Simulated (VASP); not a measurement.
# CdPd (P4/mmm) in VASP: notebook

The runs below take CdPd through single point, with r2SCAN.

Everything below comes from runs of VASP 6.6.1. Logs are shortened: lines on timing, memory, paths and dates and some standing lists are left out, and cuts for length are marked.

**1. The cell of the first run**

Symmetry: P4/mmm, No. 123, tetragonal system. The conventional cell has a = 2.974 Å, b = 2.974 Å, c = 3.591 Å, α = 90.00°, β = 90.00°, γ = 90.00°. Within 3.6 Å of Cd (site symmetry 4/mmm) lie 8 Pd at 2.77 Å and 6 Cd at 2.97 to 3.59 Å. Within 3.6 Å of Pd (site symmetry 4/mmm) lie 8 Cd at 2.77 Å and 6 Pd at 2.97 to 3.59 Å.

**2. Single point, r2SCAN (15.88 Å³/atom)**

POSCAR

```
CdPd
1.0
    2.9743051314      0.0000000000      0.0000000000
    0.0000000000      2.9743051314      0.0000000000
    0.0000000000      0.0000000000      3.5911246415
Cd Pd
1 1
Direct
    0.0000000000      0.0000000000      0.0000000000
    0.5000000000      0.5000000000      0.5000000000
```

INCAR.step1

```
  PREC = Accurate
  ENCUT = 520
  ISMEAR = 0
  SIGMA = 0.1
  LREAL = F
  LASPH = T
  NELM = 60
  NBANDS = 18
  GGA = PE
  ALGO = Normal
  EDIFF = 1E-4
  LWAVE = T
  LCHARG = F
```

INCAR.step2

```
  PREC = Accurate
  ENCUT = 520
  EDIFF = 1E-6
  ISMEAR = 0
  SIGMA = 0.1
  LREAL = F
  LASPH = T
  NELM = 60
  ALGO = Normal
  ISIF = 2
  LWAVE = F
  LCHARG = T
  METAGGA = R2SCAN
  LMIXTAU = T
  LELF = T
  LVHAR = T
  NBANDS = 18
  ISTART = 1
```

KPOINTS

```
Automatic mesh
0
Gamma
  14 14 12
```

Potentials or basis: VASP PAW PBE potentials, release 64 (Cd, Pd).

Command:

```
$ cat potpaw_PBE.64/Cd/POTCAR potpaw_PBE.64/Pd/POTCAR > POTCAR
$ cp INCAR.step1 INCAR
$ mpirun -np 1 vasp_std > vasp.out
$ cp INCAR.step2 INCAR
$ mpirun -np 1 vasp_std > vasp.out
```

OUTCAR:

```text
PREC = Accurate
   ENCUT = 520
   EDIFF = 1E-6
   ISMEAR = 0
   LREAL = F
   LASPH = T
   NELM = 60
   ISIF = 2
   METAGGA = R2SCAN
   ISTART = 1

 ion  position               nearest neighbor table
   1  0.000  0.000  0.000-   2 2.77   2 2.77   2 2.77   2 2.77   2 2.77   2 2.77   2 2.77   2 2.77

   2  0.500  0.500  0.500-   1 2.77   1 2.77   1 2.77   1 2.77   1 2.77   1 2.77   1 2.77   1 2.77

  LATTYP: Found a simple tetragonal cell.
 ALAT       =     2.9743051314
 C/A-ratio  =     1.2073827273

  Lattice vectors:

 A1 = (   2.9743051314,   0.0000000000,   0.0000000000)
 A2 = (   0.0000000000,   2.9743051314,   0.0000000000)
 A3 = (   0.0000000000,   0.0000000000,   3.5911246415)

Analysis of symmetry for initial positions (statically):
=====================================================================
 Subroutine PRICEL returns:
 Original cell was already a primitive cell.

 Routine SETGRP: Setting up the symmetry group for a
 simple tetragonal supercell.

 Subroutine GETGRP returns: Found 16 space group operations
 (whereof 16 operations were pure point group operations)
 out of a pool of 16 trial point group operations.

The static configuration has the point symmetry D_4h.

Analysis of symmetry for dynamics (positions and initial velocities):
=====================================================================
 Subroutine PRICEL returns:
 Original cell was already a primitive cell.

 Routine SETGRP: Setting up the symmetry group for a
 simple tetragonal supercell.

 Subroutine GETGRP returns: Found 16 space group operations
 (whereof 16 operations were pure point group operations)
 out of a pool of 16 trial point group operations.

The dynamic configuration has the point symmetry D_4h.

 Subroutine INISYM returns: Found 16 space group operations
 (whereof 16 operations are pure point group operations),
 and found     1 'primitive' translations

----------------------------------------------------------------------------------------

                                     Primitive cell

  volume of cell :      31.7689

  direct lattice vectors                    reciprocal lattice vectors
     2.974305131  0.000000000  0.000000000     0.336212983  0.000000000  0.000000000
     0.000000000  2.974305131  0.000000000     0.000000000  0.336212983  0.000000000
     0.000000000  0.000000000  3.591124641     0.000000000  0.000000000  0.278464297

  length of vectors
     2.974305131  2.974305131  3.591124641     0.336212983  0.336212983  0.278464297

  position of ions in fractional coordinates (direct lattice)
     0.000000000  0.000000000  0.000000000
     0.500000000  0.500000000  0.500000000

  ion indices of the primitive-cell ions
   primitive index   ion index
                 1           1
                 2           2

----------------------------------------------------------------------------------------

 KPOINTS: Automatic mesh

Automatic generation of k-mesh.
 Grid dimensions read from file:
 generate k-points for:   14   14   12

 Generating k-lattice:

  Cartesian coordinates                     Fractional coordinates (reciprocal lattice)
     0.024015213  0.000000000  0.000000000     0.071428571  0.000000000  0.000000000
     0.000000000  0.024015213  0.000000000     0.000000000  0.071428571  0.000000000
     0.000000000  0.000000000  0.023205358     0.000000000  0.000000000  0.083333333

  Length of vectors
     0.024015213  0.024015213  0.023205358

  Shift w.r.t. Gamma in fractional coordinates (k-lattice)
     0.000000000  0.000000000  0.000000000

 Subroutine IBZKPT returns following result:
 ===========================================

 Found    252 irreducible k-points:

 Following reciprocal coordinates:
            Coordinates               Weight
  0.000000  0.000000  0.000000      1.000000
  0.071429  0.000000  0.000000      4.000000
  0.142857  0.000000  0.000000      4.000000
  0.214286  0.000000  0.000000      4.000000
  0.285714  0.000000  0.000000      4.000000
  0.357143  0.000000  0.000000      4.000000
[... 16 lines left out ...]
  0.285714  0.214286  0.000000      8.000000
  0.357143  0.214286  0.000000      8.000000
 [... further k-points ...]
   k-points           NKPTS =    252   k-points in BZ     NKDIM =    252   number of bands    NBANDS=     18
   number of dos      NEDOS =    301   number of ions     NIONS =      2
   total plane-waves  NPLWV =  16128
   dimension x,y,z NGX =    24 NGY =   24 NGZ =   28
   dimension x,y,z NGXF=    48 NGYF=   48 NGZF=   56
   ions per type =               1   1
   NGX,Y,Z   is equivalent  to a cutoff of  13.41, 13.41, 12.96 a.u.
   NGXF,Y,Z  is equivalent  to a cutoff of  26.83, 26.83, 25.92 a.u.
 SYSTEM =  unknown system
   PREC   = accura    normal or accurate (medium, high low for compatibility)
   ISTART =      1    job   : 0-new  1-cont  2-samecut
   ICHARG =      0    charge: 1-file 2-atom 10-const
   ISPIN  =      1    spin polarized calculation?
   LNONCOLLINEAR =      F non collinear calculations
   LSORBIT =      F    spin-orbit coupling
   LASPH  =      T    aspherical Exc in radial PAW
   ENCUT  =  520.0 eV  38.22 Ry    6.18 a.u.   5.53  5.53  6.68*2*pi/ulx,y,z
   NELM   =     60;   NELMIN=  2; NELMDL=  0     # of ELM steps
   EDIFF  = 0.1E-05   stopping-criterion for ELM
   LREAL  =      F    real-space projection
   EDIFFG = 0.1E-04   stopping-criterion for IOM
   NSW    =      0    number of steps for IOM
   IBRION =     -1    ionic relax: 0-MD 1-quasi-New 2-CG
   NFREE  =      0    steps in history (QN), initial steepest desc. (CG)
   ISIF   =      2    stress and relaxation
   ISYM   =      2    0-nonsym 1-usesym 2-fastsym
   POTIM  = 0.5000    time-step for ionic-motion
   TEBEG  =    0.0;   TEEND  =   0.0 temperature during run
   PSTRESS=    0.0 pullay stress
   NELECT =      22.0000    total number of electrons
   NUPDOWN=      -1.0000    fix difference up-down
   EMIN   =  10.00;   EMAX   =-10.00  energy-range for DOS
   EFERMI =   0.00;   METHOD = LEGACY
   ISMEAR =     0;   SIGMA  =   0.10  broadening in eV -4-tet -1-fermi 0-gaus
   EFERMI_NEDOS =   21; number of points for ismear=-14 and -15
   IALGO  =     38    algorithm
   IMIX   =      4    mixing-type and parameters
     AMIX     =   0.40;   BMIX     =  1.00
     AMIX_MAG =   1.60;   BMIX_MAG =  1.00
  volume/ion in A,a.u.               =      15.88       107.19
  Fermi-wavevector in a.u.,A,eV,Ry     =   1.448378  2.737037 28.542281  2.097798
  Thomas-Fermi vector in A             =   2.566226
   LORBIT       =      0    0 simple, 1 ext, 2 COOP (PROOUT), +10 PAW based schemes
   METAGGA = R2SCAN    functional components
   LHFCALC =     F    Hartree Fock is set to
   AEXX    =    0.0000 exact exchange contribution
   IVDW    =     0    specifies the selected vdW correction
   LEPSILON=     F    determine dielectric tensor
   LRPA    =     F    only Hartree local field effects (RPA)
 non-spin polarized calculation
 Gauss-broadening in eV      SIGMA  =   0.10
  energy-cutoff  :      520.00
  volume of cell :       31.77
 maximum number of plane-waves:       878
 NGX is ok and might be reduce to    24
   NGX = 11   NGY = 11   NGZ = 13

 number of electron      22.0000007 magnetization

 Free energy of the ion-electron system (eV)
  ---------------------------------------------------
  ext. energy  EPLUGINS =         0.00000000
  ---------------------------------------------------
  free energy    TOTEN  =       -43.86618348 eV

  energy without entropy =      -43.86444327  energy(sigma->0) =      -43.86531338

 E-fermi :   6.9965     XC(G=0): -13.6624

 val. band max:        6.9889314591   @ k =   0.0000   0.0000   0.2500
 cond. band min:       7.0121810850   @ k =   0.5000   0.1429   0.5000
 fundamental gap:      0.0232496259
 Fermi energy:         6.9964933675

 k-point     1 :       0.0000    0.0000    0.0000
  band No.  band energies     occupation
      1      -3.2332      2.00000
      2      -3.0477      2.00000
      3      -2.3233      2.00000
      4      -2.0324      2.00000
      5      -2.0324      2.00000
      6      -1.7504      2.00000
[... 10 lines left out ...]
     17      23.1650      0.00000
     18      24.1306      0.00000

 k-point     2 :       0.0714    0.0000    0.0000
  band No.  band energies     occupation
      1      -3.1984      2.00000
      2      -3.0038      2.00000
      3      -2.2292      2.00000
      4      -2.0557      2.00000
      5      -2.0228      2.00000
      6      -1.7712      2.00000
[... 10 lines left out ...]
     17      23.8939      0.00000
     18      24.1851      0.00000

 k-point     3 :       0.1429    0.0000    0.0000
  band No.  band energies     occupation
      1      -3.1221      2.00000
      2      -2.8703      2.00000
      3      -2.1203      2.00000
      4      -1.9959      2.00000
      5      -1.9350      2.00000
      6      -1.8290      2.00000
[... 10 lines left out ...]
     17      24.2284      0.00000
     18      25.3861      0.00000

 k-point     4 :       0.2143    0.0000    0.0000
  band No.  band energies     occupation
      1      -3.0353      2.00000
      2      -2.6758      2.00000
      3      -2.2123      2.00000
      4      -1.9564      2.00000
      5      -1.9114      2.00000
      6      -1.4242      2.00000
[... 375 lines left out ...]
      4      -2.2819      2.00000
      5      -2.1191      2.00000
      6      -0.4112      2.00000
[... 10 lines left out ...]
     17      23.6371      0.00000
     18      24.7921      0.00000

 k-point    23 :       0.2857    0.2143    0.0000
  band No.  band energies     occupation
      1      -2.5700      2.00000
      2      -2.4140      2.00000
      3      -2.4059      2.00000
      4      -2.3561      2.00000
      5      -2.1744      2.00000
      6       0.2714      2.00000
[... 10 lines left out ...]
     17      22.5320      0.00000
     18      23.2419      0.00000

 k-point    24 :       0.3571    0.2143    0.0000
  band No.  band energies     occupation
      1      -2.5937      2.00000
      2      -2.5000      2.00000
      3      -2.4599      2.00000
      4      -2.2111      2.00000
      5      -2.1667      2.00000
      6       1.0834      2.00000
[... 10 lines left out ...]
     17      21.2670      0.00000
     18      21.6445      0.00000

 [... further k-points ...]

------------------------ aborting loop because EDIFF is reached ----------------------------------------

  FORCE on cell =-STRESS in cart. coord.  units (eV):
  Direction    XX          YY          ZZ          XY          YZ          ZX
  --------------------------------------------------------------------------------------
  -------------------------------------------------------------------------------------
  Total        2.1504831      2.1504831      2.2259484      0.0000000     -0.0000000      0.0000000
  in kB      108.4538797    108.4538797    112.2597728      0.0000000     -0.0000000      0.0000000
  external PRESSURE =     109.7225107 kB  Pullay stress =       0.0000000 kB

 VOLUME and BASIS-vectors are now :
 -----------------------------------------------------------------------------
  energy-cutoff  :      520.00
  volume of cell :       31.77
      direct lattice vectors                 reciprocal lattice vectors
     2.974305131  0.000000000  0.000000000     0.336212983  0.000000000  0.000000000
     0.000000000  2.974305131  0.000000000     0.000000000  0.336212983  0.000000000
     0.000000000  0.000000000  3.591124641     0.000000000  0.000000000  0.278464297

 POSITION                                       TOTAL-FORCE (eV/Angst)
 -----------------------------------------------------------------------------------
      0.00000      0.00000      0.00000         0.000000      0.000000      0.000000
      1.48715      1.48715      1.79556         0.000000      0.000000      0.000000
 -----------------------------------------------------------------------------------
    total drift:                                0.000000      0.000000     -0.000000

  FREE ENERGIE OF THE ION-ELECTRON SYSTEM (eV)
  ---------------------------------------------------
  free  energy   TOTEN  =       -43.8661834813 eV

  energy  without entropy=      -43.8644432713  energy(sigma->0) =      -43.86531338
```

Run time: 3.4 min. Hardware: 1 thread of Intel Xeon Platinum 8375C at 2.90GHz (Ice Lake), shared host; peak memory 0.27 GiB.

What came out:

```yaml
Free_energy: -43.8662 eV
Pressure: 11.0 GPa
Band_gap_on_the_k_mesh: zero (bands 11 and 12 overlap by 6.48 eV)
```

Stress tensor (GPa, compression positive):
```
10.85  0.00  0.00
 0.00 10.85  0.00
 0.00  0.00 11.23
```

Levels at points of the mesh, in eV from the Fermi level:
```tsv
k point	band 8	band 9	band 10	band 11	band 12	band 13	band 14	band 15
(0.00, 0.00, 0.00)	-3.61	-2.02	-2.02	-1.73	3.20	8.90	8.90	9.95
(0.50, 0.00, 0.00)	-3.93	-3.61	-2.85	-2.27	0.24	10.84	10.86	11.27
(0.50, 0.50, 0.00)	-2.50	-2.50	-1.01	-0.09	-0.09	5.42	5.97	11.30
(0.00, 0.00, 0.50)	-4.34	-2.76	-2.76	-2.03	-1.84	14.03	14.03	14.40
(0.50, 0.00, 0.50)	-2.30	-2.05	-1.74	-1.56	-0.91	3.64	4.14	14.87
(0.50, 0.50, 0.50)	-4.63	-1.94	-1.00	4.50	5.92	5.92	6.11	6.11
```

Caveat: the cell stands under pressure; the PAW data sets were made with another functional, which shifts forces and pressure a little.

[end of part 1 of 2]

The gap in the log of VASP goes by the Fermi energy; the results here count the filled bands.